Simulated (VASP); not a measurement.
# MgNi3C (Pm-3m) in VASP: further runs

The runs below take MgNi3C through single point, with PBEsol.

Everything below comes from runs of VASP 6.6.1. Logs are shortened: lines on timing, memory, paths and dates and some standing lists are left out, and cuts for length are marked.

**1. The cell of the first run**

The structure is cubic, space group Pm-3m (No. 221). The conventional cell has a = 3.695 Å, b = 3.695 Å, c = 3.695 Å, α = 90.00°, β = 90.00°, γ = 90.00°. Mg (site symmetry m-3m) has 12 Ni at 2.61 Å and 8 C at 3.20 Å within 3.4 Å. Within 2.5 Å of Ni (site symmetry 4/mmm) lie 2 C at 1.85 Å. Within 2.5 Å of C (site symmetry m-3m) lie 6 Ni at 1.85 Å.

**2. Single point, PBEsol (10.09 Å³/atom)**

The input, INCAR:

```
SYSTEM = MgNi3C
ALGO = Normal
EDIFF = 1E-6
ENCUT = 520
GGA = PS
ISIF = 2
ISMEAR = 0
LASPH = .True.
LCHARG = .False.
LREAL = .False.
LWAVE = .False.
NBANDS = 26
NELM = 80
PREC = Accurate
SIGMA = 0.1
```

The input, KPOINTS:

```
k-points
0
Gamma
  10 10 10
  0 0 0
```

The input, POSCAR:

```
MgNi3C
1.0
    3.6951970454      0.0000000000      0.0000000000
    0.0000000000      3.6951970454      0.0000000000
    0.0000000000      0.0000000000      3.6951970454
Mg Ni C
1 3 1
Direct
    0.0000000000      0.0000000000      0.0000000000
    0.0000000000      0.5000000000      0.5000000000
    0.5000000000      0.0000000000      0.5000000000
    0.5000000000      0.5000000000      0.0000000000
    0.5000000000      0.5000000000      0.5000000000
```

Potentials or basis: VASP PAW PBE potentials, release 64 (Mg, Ni, C).

The run is started by

```bash
cat potpaw_PBE.64/Mg/POTCAR potpaw_PBE.64/Ni/POTCAR potpaw_PBE.64/C/POTCAR > POTCAR
mpirun -np 1 vasp_std > vasp.out
```

OUTCAR:

```text
SYSTEM = MgNi3C
   EDIFF = 1E-6
   ENCUT = 520
   GGA = PS
   ISIF = 2
   ISMEAR = 0
   LASPH = .True.
   LREAL = .False.
   NELM = 80
   PREC = Accurate

 ion  position               nearest neighbor table
   1  0.000  0.000  0.000-   2 2.61   3 2.61   4 2.61   2 2.61   3 2.61   2 2.61   4 2.61   2 2.61
                             3 2.61   4 2.61   3 2.61   4 2.61
   2  0.000  0.500  0.500-   5 1.85   5 1.85   4 2.61   1 2.61   1 2.61   4 2.61   1 2.61   3 2.61
                             1 2.61   3 2.61   4 2.61   3 2.61   4 2.61   3 2.61
   3  0.500  0.000  0.500-   5 1.85   5 1.85   4 2.61   1 2.61   1 2.61   4 2.61   2 2.61   4 2.61
                             2 2.61   4 2.61   1 2.61   2 2.61   1 2.61   2 2.61
   4  0.500  0.500  0.000-   5 1.85   5 1.85   3 2.61   1 2.61   2 2.61   3 2.61   2 2.61   1 2.61
                             3 2.61   3 2.61   1 2.61   2 2.61   2 2.61   1 2.61
   5  0.500  0.500  0.500-   2 1.85   3 1.85   4 1.85   4 1.85   3 1.85   2 1.85

  LATTYP: Found a simple cubic cell.
 ALAT       =     3.6951970454

  Lattice vectors:

 A1 = (   3.6951970454,   0.0000000000,   0.0000000000)
 A2 = (   0.0000000000,   3.6951970454,   0.0000000000)
 A3 = (   0.0000000000,   0.0000000000,   3.6951970454)

Analysis of symmetry for initial positions (statically):
=====================================================================
 Subroutine PRICEL returns:
 Original cell was already a primitive cell.

 Routine SETGRP: Setting up the symmetry group for a
 simple cubic supercell.

 Subroutine GETGRP returns: Found 48 space group operations
 (whereof 48 operations were pure point group operations)
 out of a pool of 48 trial point group operations.

The static configuration has the point symmetry O_h .

Analysis of symmetry for dynamics (positions and initial velocities):
=====================================================================
 Subroutine PRICEL returns:
 Original cell was already a primitive cell.

 Routine SETGRP: Setting up the symmetry group for a
 simple cubic supercell.

 Subroutine GETGRP returns: Found 48 space group operations
 (whereof 48 operations were pure point group operations)
 out of a pool of 48 trial point group operations.

The dynamic configuration has the point symmetry O_h .

 Subroutine INISYM returns: Found 48 space group operations
 (whereof 48 operations are pure point group operations),
 and found     1 'primitive' translations

----------------------------------------------------------------------------------------

                                     Primitive cell

  volume of cell :      50.4560

  direct lattice vectors                    reciprocal lattice vectors
     3.695197045  0.000000000  0.000000000     0.270621563  0.000000000  0.000000000
     0.000000000  3.695197045  0.000000000     0.000000000  0.270621563  0.000000000
     0.000000000  0.000000000  3.695197045     0.000000000  0.000000000  0.270621563

  length of vectors
     3.695197045  3.695197045  3.695197045     0.270621563  0.270621563  0.270621563

  position of ions in fractional coordinates (direct lattice)
     0.000000000  0.000000000  0.000000000
     0.000000000  0.500000000  0.500000000
     0.500000000  0.000000000  0.500000000
     0.500000000  0.500000000  0.000000000
     0.500000000  0.500000000  0.500000000

  ion indices of the primitive-cell ions
   primitive index   ion index
                 1           1
                 2           2
                 3           3
                 4           4
                 5           5

----------------------------------------------------------------------------------------

 KPOINTS: k-points

Automatic generation of k-mesh.
 Grid dimensions read from file:
 generate k-points for:   10   10   10

 Generating k-lattice:

  Cartesian coordinates                     Fractional coordinates (reciprocal lattice)
     0.027062156  0.000000000  0.000000000     0.100000000  0.000000000  0.000000000
     0.000000000  0.027062156  0.000000000     0.000000000  0.100000000  0.000000000
     0.000000000  0.000000000  0.027062156     0.000000000  0.000000000  0.100000000

  Length of vectors
     0.027062156  0.027062156  0.027062156

  Shift w.r.t. Gamma in fractional coordinates (k-lattice)
     0.000000000  0.000000000  0.000000000

 Subroutine IBZKPT returns following result:
 ===========================================

 Found     56 irreducible k-points:

 Following reciprocal coordinates:
            Coordinates               Weight
  0.000000  0.000000  0.000000      1.000000
  0.100000  0.000000  0.000000      6.000000
  0.200000  0.000000  0.000000      6.000000
  0.300000  0.000000  0.000000      6.000000
  0.400000  0.000000  0.000000      6.000000
  0.500000  0.000000  0.000000      3.000000
[... 16 lines left out ...]
  0.200000  0.100000  0.100000     24.000000
  0.300000  0.100000  0.100000     24.000000
 [... further k-points ...]
[... 30 lines left out ...]
   NUPDOWN=      -1.0000    fix difference up-down
   EMIN   =  10.00;   EMAX   =-10.00  energy-range for DOS
   EFERMI =   0.00;   METHOD = LEGACY
   ISMEAR =     0;   SIGMA  =   0.10  broadening in eV -4-tet -1-fermi 0-gaus
   EFERMI_NEDOS =   21; number of points for ismear=-14 and -15
   IALGO  =     38    algorithm
   IMIX   =      4    mixing-type and parameters
     AMIX     =   0.40;   BMIX     =  1.00
     AMIX_MAG =   1.60;   BMIX_MAG =  1.00
  volume/ion in A,a.u.               =      10.09        68.10
  Fermi-wavevector in a.u.,A,eV,Ry     =   1.462867  2.764417 29.116178  2.139979
  Thomas-Fermi vector in A             =   2.579029
   LORBIT       =      0    0 simple, 1 ext, 2 COOP (PROOUT), +10 PAW based schemes
   GGA     = PS    functional components
   LHFCALC =     F    Hartree Fock is set to
   AEXX    =    0.0000 exact exchange contribution
   IVDW    =     0    specifies the selected vdW correction
   LEPSILON=     F    determine dielectric tensor
   LRPA    =     F    only Hartree local field effects (RPA)
 non-spin polarized calculation
 Gauss-broadening in eV      SIGMA  =   0.10
  energy-cutoff  :      520.00
  volume of cell :       50.46
 maximum number of plane-waves:      1379
 NGX is ok and might be reduce to    28
   NGX = 13   NGY = 13   NGZ = 13

 number of electron      35.9999946 magnetization

 Free energy of the ion-electron system (eV)
  ---------------------------------------------------
  ext. energy  EPLUGINS =         0.00000000
  ---------------------------------------------------
  free energy    TOTEN  =       -30.50985981 eV

  energy without entropy =      -30.48157004  energy(sigma->0) =      -30.49571493

 E-fermi :   8.6774     XC(G=0): -12.7105

 val. band max:        8.6710937685   @ k =   0.2000   0.2000   0.1000
 cond. band min:       8.6977600080   @ k =   0.3000   0.3000   0.2000
 fundamental gap:      0.0266662395
 Fermi energy:         8.6774058956

 k-point     1 :       0.0000    0.0000    0.0000
  band No.  band energies     occupation
      1      -5.5369      2.00000
      2       1.9154      2.00000
      3       4.8726      2.00000
      4       4.8726      2.00000
      5       4.8726      2.00000
      6       4.9506      2.00000
[... 18 lines left out ...]
     25      14.2840      0.00000
     26      21.0296      0.00000

 k-point     2 :       0.1000    0.0000    0.0000
  band No.  band energies     occupation
      1      -5.4670      2.00000
      2       1.9580      2.00000
      3       4.4297      2.00000
      4       4.5882      2.00000
      5       4.5882      2.00000
      6       4.8919      2.00000
[... 18 lines left out ...]
     25      15.2288      0.00000
     26      20.2525      0.00000

 k-point     3 :       0.2000    0.0000    0.0000
  band No.  band energies     occupation
      1      -5.2715      2.00000
      2       1.9974      2.00000
      3       3.6410      2.00000
      4       4.2814      2.00000
      5       4.2814      2.00000
      6       4.9441      2.00000
[... 572 lines left out ...]
 k-point    23 :       0.2000    0.1000    0.1000
  band No.  band energies     occupation
      1      -5.1323      2.00000
      2       2.1032      2.00000
      3       3.4197      2.00000
      4       3.8471      2.00000
      5       4.0459      2.00000
      6       5.0952      2.00000
[... 18 lines left out ...]
     25      17.0055      0.00000
     26      17.6643      0.00000

 k-point    24 :       0.3000    0.1000    0.1000
  band No.  band energies     occupation
      1      -4.8596      2.00000
      2       1.7819      2.00000
      3       3.1800      2.00000
      4       3.6357      2.00000
      5       3.8781      2.00000
      6       5.0887      2.00000
[... 18 lines left out ...]
     25      16.9087      0.00000
     26      17.4713      0.00000

 [... further k-points ...]

------------------------ aborting loop because EDIFF is reached ----------------------------------------

  FORCE on cell =-STRESS in cart. coord.  units (eV):
  Direction    XX          YY          ZZ          XY          YZ          ZX
  --------------------------------------------------------------------------------------
  -------------------------------------------------------------------------------------
  Total        4.3902496      4.3902496      4.3902496     -0.0000000     -0.0000000     -0.0000000
  in kB      139.4077711    139.4077711    139.4077711     -0.0000000     -0.0000000     -0.0000000
  external PRESSURE =     139.4077711 kB  Pullay stress =       0.0000000 kB

 VOLUME and BASIS-vectors are now :
 -----------------------------------------------------------------------------
  energy-cutoff  :      520.00
  volume of cell :       50.46
      direct lattice vectors                 reciprocal lattice vectors
     3.695197045  0.000000000  0.000000000     0.270621563  0.000000000  0.000000000
     0.000000000  3.695197045  0.000000000     0.000000000  0.270621563  0.000000000
     0.000000000  0.000000000  3.695197045     0.000000000  0.000000000  0.270621563

 POSITION                                       TOTAL-FORCE (eV/Angst)
 -----------------------------------------------------------------------------------
      0.00000      0.00000      0.00000         0.000000      0.000000      0.000000
      0.00000      1.84760      1.84760         0.000000      0.000000      0.000000
      1.84760      0.00000      1.84760         0.000000      0.000000      0.000000
      1.84760      1.84760      0.00000         0.000000      0.000000      0.000000
      1.84760      1.84760      1.84760         0.000000      0.000000      0.000000
 -----------------------------------------------------------------------------------
    total drift:                                0.000000      0.000000      0.000000

  FREE ENERGIE OF THE ION-ELECTRON SYSTEM (eV)
  ---------------------------------------------------
  free  energy   TOTEN  =       -30.5098598092 eV

  energy  without entropy=      -30.4815700427  energy(sigma->0) =      -30.49571493
```

It took 1.7 min on 1 thread of Intel Xeon 8259CL, shared host; peak memory 0.2 GiB.

What came out:

* Free energy: -30.5099 eV
* Pressure: 13.9 GPa
* Band gap on the k mesh: zero (bands 18 and 19 overlap by 1.00 eV)

Caveat: the cell stands under pressure; the PAW data sets were made with another functional, which shifts forces and pressure a little.

**3. Single point, PBEsol (10.41 Å³/atom)**

This run uses another cell than the first one, of 10.41 Å³/atom.

The input, INCAR:

```
  PREC = Accurate
  ENCUT = 520
  EDIFF = 1E-6
  ISMEAR = 0
  SIGMA = 0.1
  LREAL = F
  LASPH = T
  NELM = 80
  ALGO = Normal
  ISIF = 2
  LWAVE = F
  LCHARG = F
  GGA = PS
  NBANDS = 26
```

The input, KPOINTS:

```
regular mesh
0
Gamma
  10 10 10
```

POSCAR: that of step 2 with these lines changed.

```diff
@@ -2,5 +2,5 @@
 1.0
-    3.6951970454      0.0000000000      0.0000000000
-    0.0000000000      3.6951970454      0.0000000000
-    0.0000000000      0.0000000000      3.6951970454
+    3.7340967151      0.0000000000      0.0000000000
+    0.0000000000      3.7340967151      0.0000000000
+    0.0000000000      0.0000000000      3.7340967151
 Mg Ni C
```

Potentials or basis: VASP PAW PBE potentials, release 64 (Mg, Ni, C).

The run is started by

```bash
cat potpaw_PBE.64/Mg/POTCAR potpaw_PBE.64/Ni/POTCAR potpaw_PBE.64/C/POTCAR > POTCAR
mpirun -np 1 vasp_std > vasp.out
```

Wall time 1.8 min (1 thread of Intel Xeon 8259CL, shared host); peak memory 0.21 GiB.

Results (log left out):

```
Free energy            : -30.6117 eV
Pressure               : 6.5 GPa
Band gap on the k mesh : zero (bands 18 and 19 overlap by 0.96 eV)
```

Levels at points of the mesh, in eV from the Fermi level:
```tsv
k point	band 14	band 15	band 16	band 17	band 18	band 19	band 20	band 21	band 22	band 23
(0.00, 0.00, 0.00)	-1.47	-1.47	-0.78	-0.78	-0.78	-0.49	3.62	5.30	5.30	5.51
(0.50, 0.00, 0.00)	-1.48	-1.48	-1.08	-0.78	0.17	0.17	3.71	4.39	5.96	5.96
(0.50, 0.50, 0.00)	-1.57	-1.45	-1.08	-0.45	-0.09	-0.09	1.37	5.00	5.87	5.87
(0.50, 0.50, 0.50)	-1.15	-1.15	-1.15	-0.72	-0.72	-0.72	1.31	1.31	1.31	4.97
```

Caveat: the cell stands under pressure; the PAW data sets were made with another functional, which shifts forces and pressure a little. Spin polarisation is off, so any magnetic state and its effect on volume and gap are missing.

**4. Single point, PBEsol**

This run uses another cell than the first one, of 10.74 Å³/atom.

The input, INCAR:

```
SYSTEM = MgNi3C
  PREC = Accurate
  ENCUT = 520
  EDIFF = 1E-6
  ISMEAR = 0
  SIGMA = 0.1
  LREAL = .FALSE.
  LASPH = .TRUE.
  NELM = 80
  ALGO = Normal
  ISIF = 2
  LWAVE = .FALSE.
  LCHARG = .TRUE.
  GGA = PS
  LELF = .TRUE.
  LVHAR = .TRUE.
  NBANDS = 26
```

The input, KPOINTS:

```
Automatic mesh
0
G
  10 10 10
  0 0 0
```

POSCAR: that of step 3 with these lines changed.

```diff
@@ -2,5 +2,5 @@
 1.0
-    3.7340967151      0.0000000000      0.0000000000
-    0.0000000000      3.7340967151      0.0000000000
-    0.0000000000      0.0000000000      3.7340967151
+    3.7722023746      0.0000000000      0.0000000000
+    0.0000000000      3.7722023746      0.0000000000
+    0.0000000000      0.0000000000      3.7722023746
 Mg Ni C
```

The run is started by

```bash
cat potpaw_PBE.64/Mg/POTCAR potpaw_PBE.64/Ni/POTCAR potpaw_PBE.64/C/POTCAR > POTCAR
mpirun -np 1 vasp_std > vasp.out
```

It took 92 s on 1 thread of Intel Xeon 8259CL, shared host; peak memory 0.21 GiB.

Results (log left out):

```yaml
Free_energy: -30.6450 eV
Pressure: 0.3 GPa
Band_gap_on_the_k_mesh: zero (bands 18 and 19 overlap by 0.92 eV)
```

Levels at points of the mesh, in eV from the Fermi level:
| k point | band 15 | band 16 | band 17 | band 18 | band 19 | band 20 | band 21 | band 22 |
| --- | --- | --- | --- | --- | --- | --- | --- | --- |
| (0.00, 0.00, 0.00) | -1.41 | -0.75 | -0.75 | -0.75 | -0.47 | 3.43 | 5.17 | 5.17 |
| (0.50, 0.00, 0.00) | -1.41 | -1.02 | -0.75 | 0.16 | 0.16 | 3.54 | 4.24 | 5.84 |
| (0.50, 0.50, 0.00) | -1.39 | -1.03 | -0.41 | -0.09 | -0.09 | 1.32 | 4.83 | 5.73 |
| (0.50, 0.50, 0.50) | -1.07 | -1.07 | -0.69 | -0.69 | -0.69 | 1.25 | 1.25 | 1.25 |

Caveat: the PAW data sets were made with another functional, which shifts forces and pressure a little. Spin polarisation is off, so any magnetic state and its effect on volume and gap are missing.

**5. Single point, PBEsol**

This run uses another cell than the first one, of 11.05 Å³/atom.

The input, INCAR:

```
ALGO = Normal ; EDIFF = 1E-7
ENCUT = 520 ; GGA = PS
ISIF = 2 ; ISMEAR = 0
LASPH = T ; LCHARG = F
LREAL = F ; LWAVE = F
NBANDS = 26 ; NELM = 100
PREC = Accurate ; SIGMA = 0.1
```

The input, KPOINTS:

```
k-points
0
Gamma
  10 10 10
```

POSCAR: that of step 4 with these lines changed.

```diff
@@ -2,5 +2,5 @@
 1.0
-    3.7722023746      0.0000000000      0.0000000000
-    0.0000000000      3.7722023746      0.0000000000
-    0.0000000000      0.0000000000      3.7722023746
+    3.8089000000      0.0000000000      0.0000000000
+    0.0000000000      3.8089000000      0.0000000000
+    0.0000000000      0.0000000000      3.8089000000
 Mg Ni C
```

The run is started by

```bash
cat potpaw_PBE.64/Mg/POTCAR potpaw_PBE.64/Ni/POTCAR potpaw_PBE.64/C/POTCAR > POTCAR
mpirun -np 1 vasp_std > vasp.out
```

Run time: 85 s. Hardware: 1 thread of Intel Xeon 8259CL, shared host; peak memory 0.21 GiB.

The run converged. Its results:

- Free energy: -30.6209 eV
- Pressure: -5.0 GPa
- Band gap on the k mesh: zero (bands 18 and 19 overlap by 0.88 eV)

Levels at points of the mesh, in eV from the Fermi level:
```csv
k point,band 14,band 15,band 16,band 17,band 18,band 19,band 20,band 21,band 22,band 23
"(0.00, 0.00, 0.00)",-1.34,-1.34,-0.73,-0.73,-0.73,-0.45,3.25,5.04,5.04,5.33
"(0.50, 0.00, 0.00)",-1.35,-1.35,-0.98,-0.73,0.16,0.16,3.38,4.11,5.72,5.72
"(0.50, 0.50, 0.00)",-1.45,-1.32,-0.99,-0.38,-0.09,-0.09,1.27,4.67,5.59,5.59
"(0.50, 0.50, 0.50)",-1.00,-1.00,-1.00,-0.66,-0.66,-0.66,1.20,1.20,1.20,4.62
```

Caveat: the cell stands under tension; the PAW data sets were made with another functional, which shifts forces and pressure a little.

**6. Single point, PBEsol (11.06 Å³/atom)**

This run uses another cell than the first one, of 11.06 Å³/atom.

The input, INCAR:

```
PREC     = Accurate       # precision mode
ENCUT    = 520            # plane-wave cutoff, eV
EDIFF    = 1E-7           # SCF threshold, eV
ISMEAR   = 0              # smearing method
SIGMA    = 0.1            # smearing width, eV
LREAL    = F              # projectors in reciprocal space
LASPH    = T              # aspherical terms in the spheres
NELM     = 60             # most SCF steps
ALGO     = Normal         # electronic algorithm
ISIF     = 2              # what is computed and relaxed
LWAVE    = F              # write WAVECAR
LCHARG   = F              # write CHGCAR
GGA      = PS             # functional
NBANDS   = 26             # bands
```

The input, KPOINTS:

```
regular mesh
0
Gamma
  10 10 10
```

POSCAR: that of step 5 with these lines changed.

```diff
@@ -2,5 +2,5 @@
 1.0
-    3.8089000000      0.0000000000      0.0000000000
-    0.0000000000      3.8089000000      0.0000000000
-    0.0000000000      0.0000000000      3.8089000000
+    3.8095533421      0.0000000000      0.0000000000
+    0.0000000000      3.8095533421      0.0000000000
+    0.0000000000      0.0000000000      3.8095533421
 Mg Ni C
```

Potentials or basis: VASP PAW PBE potentials, release 64 (Mg, Ni, C).

The run is started by

```bash
cat potpaw_PBE.64/Mg/POTCAR potpaw_PBE.64/Ni/POTCAR potpaw_PBE.64/C/POTCAR > POTCAR
mpirun -np 1 vasp_std > vasp.out
```

It took 82 s on 1 thread of Intel Xeon 8259CL, shared host; peak memory 0.21 GiB.

The run converged. Its results:

```yaml
Free_energy: -30.6200 eV
Pressure: -5.1 GPa
Band_gap_on_the_k_mesh: zero (bands 18 and 19 overlap by 0.88 eV)
```

Levels at points of the mesh, in eV from the Fermi level:
```csv
k point,band 15,band 16,band 17,band 18,band 19,band 20,band 21,band 22
"(0.00, 0.00, 0.00)",-1.34,-0.73,-0.73,-0.73,-0.44,3.25,5.04,5.04
"(0.50, 0.00, 0.00)",-1.35,-0.98,-0.73,0.16,0.16,3.38,4.11,5.72
"(0.50, 0.50, 0.00)",-1.32,-0.99,-0.38,-0.09,-0.09,1.27,4.67,5.59
"(0.50, 0.50, 0.50)",-1.00,-1.00,-0.66,-0.66,-0.66,1.19,1.19,1.19
```

Caveat: the cell stands under tension; the PAW data sets were made with another functional, which shifts forces and pressure a little. Spin polarisation is off, so any magnetic state and its effect on volume and gap are missing.

**7. The runs side by side**

```csv
cell,gap on the mesh (eV),pressure (GPa)
"a = 3.695 Å, 5 atoms",none,13.9
"a = 3.734 Å, 5 atoms",none,6.5
"a = 3.772 Å, 5 atoms",none,0.3
"a = 3.809 Å, 5 atoms",none,-5.0
"a = 3.810 Å, 5 atoms",none,-5.1
```

Alike in all rows: task single point; level PBEsol; potentials or basis VASP PAW PBE potentials, release 64 (Mg, Ni, C); no spin polarisation; k mesh 10 × 10 × 10; cutoff (eV) 520; smearing gaussian 0.1 eV.

Caveats: the PAW data sets were made with another functional, which shifts forces and pressure a little; the cell stands under pressure (at least some runs); the cell stands under tension (at least some runs).

Total energies depend on the potentials used, so only differences within one code and one set of settings carry meaning.
